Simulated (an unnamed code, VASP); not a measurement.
# CsBr: VASP beside the unnamed code

Aim: how closely do two programs agree when they are given the same cell, functional and k mesh? The cell is taken from a series of runs on this material, whose earlier steps may have relaxed, scaled, displaced or heated it; both programs get it as it stands.

Calculated with the unnamed code; plane waves, with VASP 6.6.1 beside it; BLYP.

**1. Set-up**

Symmetry: Pm-3m, No. 221, cubic system. Conventional cell: a = 4.286 Å, b = 4.286 Å, c = 4.286 Å, α = 90.00°, β = 90.00°, γ = 90.00°. Cs has 8 Br at 3.71 Å nearest. Br has 8 Cs at 3.71 Å nearest. Farther neighbours and most contacts between anions are not listed.

**2. The unnamed code: relaxation of cell and atoms, BLYP**

The unnamed code runs on its default PAW (the set named soft_2) files.

The relaxed volume is the usual yardstick between codes: in a stiff, nearly cubic crystal its relative difference is about their pressure difference at one cell divided by the bulk modulus.

Input file input.yaml:

```yaml
crystal:
  lattice:
    - [4.286, 0.0, 0.0]
    - [0.0, 4.286, 0.0]
    - [0.0, 0.0, 4.286]
  atoms:
    - { symbol: Cs, position: [0.0, 0.0, 0.0] }
    - { symbol: Br, position: [0.5, 0.5, 0.5] }
kpoints:
  mp_grid: { grid: [6, 6, 6] }
hamiltonian:
  xc: blyp
scf:
  occupations: { method: gaussian, width: 0.02 }
output:
  forces: true
  stress: true
  eigenvalues: true
relax:
  adjacent_minimum: "off"
  f_tol: 0.005
  max_steps: 60
  cell: { stress_tol: 0.03 }
```

Run with:

```sh
$ dft run input.yaml --threads 4 --pin off --max-ram 8192MiB --backend cpu --events-out ev --progress --plain --runs-dir out
```

Numbers of over 12 decimals in the logs are rounded to 6 here.

The log of the run:

```text
Engine: dft, x86_64-unknown-linux-gnu
Pseudopotentials: kind: paw
Pseudopotential: Cs, paw, valence charge 9, recommended cutoff 420 eV (normal), Cs.paw
Pseudopotential: Br, paw, valence charge 7, recommended cutoff 420 eV (normal), Br.paw
Functional definition: BLYP
  parameter beta = 0.0042
  parameter a = 0.04918
  parameter b = 0.132
  parameter c = 0.2533
  parameter d = 0.349
  exchange = b88_x(beta = beta)
  correlation = lyp_c(a = a, b = b, c = c, d = d)
Crystal: 2 atoms, lattice volume = 78.733 Å³
Basis set: ecut = 420 eV, 1551 PW (Γ), exchange–correlation on 60×60×60 points (8 copies of the dense FFT grid, shifted against one another)
Bands: 12, of which v1, the nominal top of the filled ones, is band 8 counted from 1 (7 counted from 0)
Symmetry: 48 space group operations
Space group: Pm-3m (ITA 221), of the structure as read, at distance tolerance 4.3e-5 Å
k-points: 20 of 216
Non-local potential: Cs, projectors of the file, l = 0: 3, l = 1: 2, l = 2: 2, l = 3: 2
Non-local potential: Br, projectors of the file, l = 0: 2, l = 1: 2, l = 2: 2
PAW form: soft (Blöchl's): semilocal exchange-correlation on the pseudo side does not see the compensation charge
PAW frozen core: Cs, regenerated for the run's functional, and the local potential with it (the file was generated under x = pbe(κ = 0.804, μ = 0.219515), c = pbe(β = 0.066725))
PAW frozen core: Br, regenerated for the run's functional, and the local potential with it (the file was generated under x = pbe(κ = 0.804, μ = 0.219515), c = pbe(β = 0.066725))
PAW one-centre angular grid: Cs, 194 points (default); XC on 64 Gauss nodes
PAW one-centre angular grid: Br, 110 points (default); XC on 64 Gauss nodes
Initial density: superposition of atomic densities (neutral atoms: chi_scale 0, normalization atom), corrected by the library's trained network
Initial wavefunctions: pseudopotential atomic-orbital guess
Functional: x = b88, c = lyp
SCF iter   1: F=—  HF=-8487.738504 eV  |F-HF|=—  |Δ(HF+E_count)|=         —  Δρ=3.20e-3  dr2=9.04e-3  ethr=1.77e-3  ⟨swp⟩=8.1  Hψ=1736  notcnv=0
preconditioner: auto → Resta (q_TF=auto, 2.092 Å⁻¹)  ε∞=2.7  [insulator: Δε(μ)=4.655 eV  Ē_g=11.843 eV  σ=0.020 eV  W_gap=1.00  n_scr=18 (ndim 8)  ℏωp=15.7 eV  f_vac=0.000  D(μ)=0.00/eV (n_scr^D=0)  ε∞_Penn≈2.7]
SCF iter   2: F=—  HF=-8487.735519 eV  |F-HF|=—  |Δ(HF+E_count)|=   2.98e-3  Δρ=1.05e-3  dr2=6.84e-4  ethr=5.65e-5  ⟨swp⟩=2.5  Hψ=601  notcnv=0
SCF iter   3: F=—  HF=-8487.735302 eV  |F-HF|=—  |Δ(HF+E_count)|=   2.18e-4  Δρ=2.28e-4  dr2=1.89e-5  ethr=4.27e-6  ⟨swp⟩=2.2  Hψ=385  notcnv=0
SCF iter   4: F=—  HF=-8487.735459 eV  |F-HF|=—  |Δ(HF+E_count)|=   1.58e-4  Δρ=2.90e-5  dr2=4.57e-7  ethr=1.18e-7  ⟨swp⟩=2.3  Hψ=415  notcnv=0
iter 5 did not close the SCF: its close was put off for the readings that it lacked (scf_convergence_deferred on its scf_iter line)
SCF iter   5: F=-8487.735460 eV  HF=-8487.735460 eV  |F-HF|=1.83e-8  |Δ(HF+E_count)|=   2.83e-7  Δρ=4.54e-6  dr2=1.83e-8  ethr=2.86e-9  ⟨swp⟩=2.5  Hψ=403  notcnv=0
SCF iter   6: F=-8487.735460 eV  HF=-8487.735460 eV  |F-HF|=2.31e-10  |Δ(HF+E_count)|=   2.17e-8  Δρ=8.59e-7  dr2=7.76e-10  ethr=1.14e-10  ⟨swp⟩=2.9  Hψ=952  notcnv=0
SCF 1 converged in 6 iterations: F = -8487.735460 eV  dr2 = 7.76e-10
  greatest PAW one-centre occupation: 0.927 electrons in one spin orbital (limit 2), on the Cs atom at site 0 (counted from 0), in its partial waves of l = 0
relax step   1: F+E_penalty+E_count = -8487.73545976 eV  Δ(F+E_penalty+E_count) = +0.000e0 eV  max|allowed force component| = 3.530e-29 eV/Å  Δτ_max = 0.0000 Å  P = +2.392 GPa  Ω = 78.733 Å³  (6 SCF iters, dr2 threshold 1.00e-7 eV, accepted)
[...]
relax step   3: F+E_penalty+E_count = -8487.81891741 eV  Δ(F+E_penalty+E_count) = -2.713e-2 eV  max|allowed force component| = 6.738e-31 eV/Å  Δτ_max = 0.0000 Å  P = +0.263 GPa  Ω = 89.993 Å³  energy of the carried Pulay correction = -5.852e-4 eV  (5 SCF iters, dr2 threshold 2.00e-7 eV, accepted)
[...]
relax step   4: F+E_penalty+E_count = -8487.82055003 eV  Δ(F+E_penalty+E_count) = -1.633e-3 eV  max|allowed force component| = 7.853e-31 eV/Å  Δτ_max = 0.0000 Å  P = +0.042 GPa  Ω = 91.826 Å³  energy of the carried Pulay correction = -6.731e-4 eV  (4 SCF iters, dr2 threshold 1.73e-7 eV, accepted)
[...]
relax step   5: F+E_penalty+E_count = -8487.82058301 eV  Δ(F+E_penalty+E_count) = -3.298e-5 eV  max|allowed force component| = 1.323e-30 eV/Å  Δτ_max = 0.0000 Å  P = +0.004 GPa  Ω = 92.166 Å³  energy of the carried Pulay correction = -6.893e-4 eV  (4 SCF iters, dr2 threshold 4.44e-9 eV, accepted)
[...]
relax step   6: F+E_penalty+E_count = -8487.82127815 eV  Δ(F+E_penalty+E_count) = -6.951e-4 eV  max|allowed force component| = 5.670e-31 eV/Å  Δτ_max = 0.0000 Å  P = +0.008 GPa  Ω = 92.166 Å³  stress off target by 7.78e-3 GPa  SCF on the basis re-selected at this cell (its energy is not comparable with the rows above)  (5 SCF iters)
basis re-selected at this cell: Δ(F+E_penalty+E_count) = -6.951e-4 eV, ΔP = +0.004 GPa vs the last step (what re-selecting the basis moved, of the pressure what is left beyond the Pulay correction that the steps carried, after the strain that the cell walked since its last selection, with what the two solves' SCF thresholds leave and, on support functions, any second-order correction that the steps lacked; it is no measure of the basis error at this ecutwfc). The dense FFT grid was sized anew with the basis: this SCF ran on 32×32×32 points, the steps before it on 30×30×30, so part of this shift can come from that change (see relax.cell in the input reference). [rest of the remark cut]
SCF converged after 5 iterations
Free energy (F): -8487.821278 eV
Harris-Foulkes:  -8487.821278 eV  (|F-HF|=1.09e-11)
Internal energy: -8487.821278 eV  (E = F + TS)
E sigma→0 (E₀):  -8487.821278 eV
Fermi energy:    4.222059 eV
--- Per-component energies (eV) ---
  E_band       = -72.664357
  E_kinetic    = 276.022392
  E_local      = -475.329527  (includes V_loc(G=0)·N_el)
  E_nonlocal   = 101.665431
  E_hartree    = 142.073863
  E_xc         = -436.394064
  E_vxc        = -225.798441  (∫ρ·V_xc dr)
  E_paw        = -7347.052255  (= ΣΔE_a)
  E_vpaw       = -33.371963  (= ΣTr[D̂ρ^β])
  E_aug_tail   = -0.000001  (compensation charges beyond the density's cutoff)
  E_ewald      = -748.968005
  E_core_change = 0.160890  (= ΣΔE_core)
  E_smearing   = -0.000000  (= −TS)
  E_closure    = 0.000000  (closes the sum)
  Σ components = -8487.821278   (vs F -8487.821278, Δ=0.00e0)
--- Forces (eV/Å), atoms counted from 1 ---
  atom   1  Cs    -0.00000000    -0.00000000     0.00000000
  atom   2  Br     0.00000000    -0.00000000    -0.00000000
  max |Σ_I F_I| component: 1.06e-30 eV/Å
--- Stress (GPa, compression-positive) ---
        0.007781       0.000000       0.000000
        0.000000       0.007781      -0.000000
        0.000000      -0.000000       0.007781
  P = ⅓ Tr σ = 0.0078 GPa (0.078 kbar)
--- Band table (eV; the first three rows and the last of 20) ---
  k-point 0: bands = [... 4 lower, -4.4994, 2.1903, 2.1903, 2.1903, 6.2167, 7.2666, 7.2666, 10.7704]
  k-point 1: bands = [... 4 lower, -4.4853, 1.8881, 2.1641, 2.1641, 6.7615, 7.4131, 7.7330, 10.6301]
  k-point 2: bands = [... 4 lower, -4.4569, 1.4035, 2.1101, 2.1101, 7.7913, 7.9452, 8.7605, 10.4790]
  k-point 19: bands = [... 4 lower, -4.7675, 1.3687, 1.3687, 1.3687, 9.8434, 9.8434, 9.8434, 10.7114]
--- Relaxed structure (5 steps of the walk, 5 accepted, 1 SCFs on fresh bases) ---
  F+E_penalty+E_count = -8487.82127815 eV   max|allowed force component| = 5.670e-31 eV/Å   (the final SCF, on the basis selected at the relaxed cell)
  cell:  # Å, volume = 92.1661 Å³
    - [4.517073, 0, 0]
    - [0, 4.517073, 0.0]
    - [0, 0.0, 4.517073]
  atoms:
    - { symbol: Cs, position: [0, 0, 0] }
    - { symbol: Br, position: [0.5, 0.5, 0.5] }
```

It took 2 s on 4 threads of Intel Xeon 6975P-C (Granite Rapids), shared host; peak memory 0.46 GiB.

Reading the cycles: dr2 is the Hartree energy of the density residual (eV), the measure of convergence; HF is the Harris–Foulkes estimate of the energy, which meets the free energy F at convergence.

**3. VASP: relaxation of cell and atoms, BLYP**

The same cell, functional (in two slightly different forms), mesh and smearing now go to VASP, with its own data sets.

Lines of VASP's logs that name or quote its potential files are left out.

Input file INCAR:

```
SYSTEM = CsBr
PREC = Accurate
ENCUT = 600
EDIFF = 1E-6
ISMEAR = 0
SIGMA = 0.02
LREAL = .False.
LASPH = .True.
NELM = 60
ALGO = Normal
ISIF = 3
LWAVE = .False.
LCHARG = .False.
GGA = B5
ALDAX = 1.0
AGGAX = 1.0
AGGAC = 1.0
ALDAC = 0.0
IBRION = 2
NSW = 80
EDIFFG = -0.005
```

Input file POSCAR:

```
CsBr
1.0
    4.2860000000      0.0000000000      0.0000000000
    0.0000000000      4.2860000000      0.0000000000
    0.0000000000      0.0000000000      4.2860000000
Cs Br
1 1
Direct
    0.0000000000      0.0000000000      0.0000000000
    0.5000000000      0.5000000000      0.5000000000
```

Input file KPOINTS:

```
regular mesh
0
Gamma
  6 6 6
  0 0 0
```

PAW data sets: Cs_sv and Br (PBE family, release 64).

Run with:

```sh
$ mpirun -np 1 vasp_std > vasp.out
```

The log of the run:

```text
[banner, memory and clock lines left out]
POSCAR found type information on POSCAR CsBr
 POSCAR found :  2 types and       2 ions
|                                                                             |
|                                                                             |
|     You enforced a specific xc type in the INCAR file but a different       |
|     [... a line on the potential file left out ...]
|     I HOPE YOU KNOW WHAT YOU ARE DOING!                                     |
|                                                                             |

 LDA part: xc-table for (Slater(with rela. corr.)+VWN5), standard interpolation
 POSCAR, INCAR and KPOINTS ok, starting setup
 FFT: planning ... GRIDC
 FFT: planning ... GRID_SOFT
 FFT: planning ... GRID
 WAVECAR not read
 entering main loop
N       E                     dE             d eps       ncg     rms          rms(c)
DAV:   1     0.107340049181E+03    0.10734E+03   -0.73088E+03   480   0.127E+03
DAV:   2     0.212916904301E+01   -0.10521E+03   -0.99899E+02   716   0.195E+02
DAV:   3    -0.570470588123E+01   -0.78339E+01   -0.78131E+01   596   0.606E+01
DAV:   4    -0.578302115961E+01   -0.78315E-01   -0.78285E-01   564   0.722E+00
DAV:   5    -0.578371846896E+01   -0.69731E-03   -0.69723E-03   596   0.667E-01    0.194E+00
DAV:   6    -0.550346087148E+01    0.28026E+00   -0.43538E-01   544   0.340E+00    0.114E+00
DAV:   7    -0.545476100340E+01    0.48700E-01   -0.20238E-01   596   0.237E+00    0.594E-01
DAV:   8    -0.545453322129E+01    0.22778E-03   -0.11522E-02   556   0.837E-01    0.953E-02
DAV:   9    -0.545456426041E+01   -0.31039E-04   -0.17768E-03   568   0.274E-01    0.766E-02
DAV:  10    -0.545464822229E+01   -0.83962E-04   -0.14026E-04   548   0.114E-01    0.104E-02
DAV:  11    -0.545465522845E+01   -0.70062E-05   -0.14269E-05   584   0.338E-02    0.354E-03
DAV:  12    -0.545465556465E+01   -0.33620E-06   -0.30341E-06   568   0.121E-02
   1 F= -.54546556E+01 E0= -.54546556E+01  d E =-.545466E+01
[...]
2 F= -.55277304E+01 E0= -.55277304E+01  d E =-.730749E-01
[...]
3 F= -.55427832E+01 E0= -.55427832E+01  d E =-.881276E-01
       N       E                     dE             d eps       ncg     rms          rms(c)
DAV:   1    -0.562373088121E+01   -0.80948E-01   -0.14484E+00   480   0.765E+00    0.127E+00
DAV:   2    -0.555903990639E+01    0.64691E-01   -0.10685E-01   484   0.185E+00    0.487E-01
DAV:   3    -0.554602928462E+01    0.13011E-01   -0.40448E-02   480   0.115E+00    0.191E-01
DAV:   4    -0.554551492741E+01    0.51436E-03   -0.16195E-03   516   0.253E-01    0.608E-02
DAV:   5    -0.554550259014E+01    0.12337E-04   -0.11926E-04   512   0.681E-02    0.303E-02
DAV:   6    -0.554550347145E+01   -0.88131E-06   -0.75559E-06   548   0.206E-02
   4 F= -.55455035E+01 E0= -.55455035E+01  d E =-.908479E-01
[... lines that VASP prints between these steps are left out, but for these:]
 ZBRENT: interpolating
 reached required accuracy - stopping structural energy minimisation
```

OUTCAR, selected parts (step 3):

```text
 ion  position               nearest neighbor table
   1  0.000  0.000  0.000-
   2  0.500  0.500  0.500-

----------------------------------------------------------------------------------------

  volume of cell :      78.7329

  direct lattice vectors                    reciprocal lattice vectors
     4.286000000  0.000000000  0.000000000     0.233317779  0.000000000  0.000000000
     0.000000000  4.286000000  0.000000000     0.000000000  0.233317779  0.000000000
     0.000000000  0.000000000  4.286000000     0.000000000  0.000000000  0.233317779

 Following reciprocal coordinates:
            Coordinates               Weight
  0.000000  0.000000  0.000000      1.000000
  0.166667  0.000000  0.000000      6.000000
  0.333333  0.000000  0.000000      6.000000
  0.500000  0.000000  0.000000      3.000000
  0.166667  0.166667  0.000000     12.000000
  0.333333  0.166667  0.000000     24.000000
  0.500000  0.166667  0.000000     12.000000
  0.333333  0.333333  0.000000     12.000000
  0.500000  0.333333  0.000000     12.000000
  0.500000  0.500000  0.000000      3.000000
  0.166667  0.166667  0.166667      8.000000
  0.333333  0.166667  0.166667     24.000000
  0.500000  0.166667  0.166667     12.000000
  0.333333  0.333333  0.166667     24.000000
  0.500000  0.333333  0.166667     24.000000
  0.500000  0.500000  0.166667      6.000000
  0.333333  0.333333  0.333333      8.000000
  0.500000  0.333333  0.333333     12.000000
  0.500000  0.500000  0.333333      6.000000
  0.500000  0.500000  0.500000      1.000000
   k-points           NKPTS =     20   k-points in BZ     NKDIM =     20   number of bands    NBANDS=     12
   number of dos      NEDOS =    301   number of ions     NIONS =      2
   total plane-waves  NPLWV =  46656
   dimension x,y,z NGX =    36 NGY =   36 NGZ =   36
   dimension x,y,z NGXF=    72 NGYF=   72 NGZF=   72
   ions per type =               1   1
   NGX,Y,Z   is equivalent  to a cutoff of  13.96, 13.96, 13.96 a.u.
[...]
1     -20.7401      2.00000
      2     -12.8969      2.00000
      3      -7.5253      2.00000
      4      -7.4745      2.00000
      5      -7.4060      2.00000
      6      -1.1184      2.00000
      7      -0.8851      2.00000
      8      -0.7698      2.00000
      9       4.2003      0.00000
     10       4.7469      0.00000
     11       5.1010      0.00000
     12       7.2959      0.00000

 k-point     6 :       0.3333    0.1667    0.0000
  band No.  band energies     occupation
      1     -20.7275      2.00000
      2     -12.8872      2.00000
      3      -7.6571      2.00000
      4      -7.4869      2.00000
      5      -7.3804      2.00000
      6      -1.4333      2.00000
      7      -0.9375      2.00000
      8      -0.7930      2.00000
      9       4.8895      0.00000
     10       5.1729      0.00000
     11       5.9961      0.00000
     12       7.0593      0.00000

 k-point     7 :       0.5000    0.1667    0.0000
  band No.  band energies     occupation
      1     -20.7212      2.00000
      2     -12.8825      2.00000
      3      -7.7258      2.00000
      4      -7.4866      2.00000
      5      -7.3674      2.00000
      6      -1.5874      2.00000
      7      -0.9472      2.00000
      8      -0.8056      2.00000
      9       5.1266      0.00000
     10       5.7012      0.00000
     11       6.0292      0.00000
     12       7.1209      0.00000

 k-point     8 :       0.3333    0.3333    0.0000
  band No.  band energies     occupation
      1     -20.7155      2.00000
      2     -12.8627      2.00000
      3      -7.7034      2.00000
      4      -7.6538      2.00000
      5      -7.3591      2.00000
      6      -1.3234      2.00000
      7      -1.1205      2.00000
      8      -0.7523      2.00000
      9       4.7119      0.00000
     10       5.1634      0.00000
     11       6.5715      0.00000
     12       7.0480      0.00000

------------------------ aborting loop because EDIFF is reached ----------------------------------------

  FORCE on cell =-STRESS in cart. coord.  units (eV):
  Direction    XX          YY          ZZ          XY          YZ          ZX
  --------------------------------------------------------------------------------------
  augment   -19.60439   -19.60439   -19.60439     0.00000     0.00000     0.00000
  -------------------------------------------------------------------------------------
  Total       -0.0093989     -0.0093989     -0.0093989     -0.0000000     -0.0000000      0.0000000
  in kB       -0.1621131     -0.1621131     -0.1621131     -0.0000000     -0.0000000      0.0000000
  external PRESSURE =      -0.1621131 kB  Pullay stress =       0.0000000 kB

 VOLUME and BASIS-vectors are now :
 -----------------------------------------------------------------------------
  energy-cutoff  :      600.00
  volume of cell :       92.89
      direct lattice vectors                 reciprocal lattice vectors
     4.528865627  0.000000000  0.000000000     0.220805845  0.000000000 -0.000000000
    -0.000000000  4.528865627  0.000000000    -0.000000000  0.220805845 -0.000000000
     0.000000000  0.000000000  4.528865627    -0.000000000 -0.000000000  0.220805845

 POSITION                                       TOTAL-FORCE (eV/Angst)
 -----------------------------------------------------------------------------------
      0.00000      0.00000      0.00000         0.000000     -0.000000      0.000000
      2.26443      2.26443      2.26443        -0.000000      0.000000      0.000000
 -----------------------------------------------------------------------------------
    total drift:                                0.000000      0.000000      0.000000

  FREE ENERGIE OF THE ION-ELECTRON SYSTEM (eV)
  ---------------------------------------------------
  free  energy   TOTEN  =        -5.5455034714 eV

  energy  without entropy=       -5.5455034714  energy(sigma->0) =       -5.54550347

 reached required accuracy - stopping structural energy minimisation

[... 12 further parts left out ...]
```

CONTCAR:

```
CsBr
   1.00000000000000
     4.5288656274332055    0.0000000000000000    0.0000000000000000
    -0.0000000000000000    4.5288656274332055    0.0000000000000000
     0.0000000000000000    0.0000000000000000    4.5288656274332055
  Cs              Br
     1     1
Direct
     0.0000000000000000    0.0000000000000000    0.0000000000000000
     0.5000000000000000    0.5000000000000000    0.5000000000000000
```

**4. Comparison**

Known differences besides the potentials themselves: the cutoff is 420 eV in the unnamed code and 600 eV in VASP; the unnamed code makes its cores anew for this functional, VASP keeps those of its PBE data sets; VASP's log shows a relativistic correction to its local exchange, the unnamed code's none; the unnamed code adds a Pulay correction to the stress that steers its cell, VASP none. Total energies have different zeros and are not compared.

Compared:

```tsv
quantity	unnamed code	VASP	difference
volume (Å³)	92.17	92.89	-0.78 %
edge a after relaxation, in the typed setting (Å)	4.517	4.529	-0.26 %
```

**5. Results**

| Quantity | Value |
| --- | --- |
| difference in volume (relaxation of cell and atoms, BLYP) | -0.78 % |

In words: The difference in volume is -0.78 % (relaxation of cell and atoms, BLYP), within the 1.2 % picked in this series as the mark of a large difference, as far as the stopping tolerances let one tell. How closely two codes agree says nothing of how well the functional describes the real material.

[Lines on the potential files, build, host, timing and source positions are cut from VASP's logs without a mark.]

[Logs are printed without paths, hosts, clocks, repeated set-up lines and the standing remarks that a program may print on its own settings, such as how far it seeks lower states.]

[Hosts, paths, dates, database ids (printed as entryN), source tags and the programs' standing remarks are cut or masked in the printed files.]

[VASP runs that did not converge can be left out without a line of their own.]
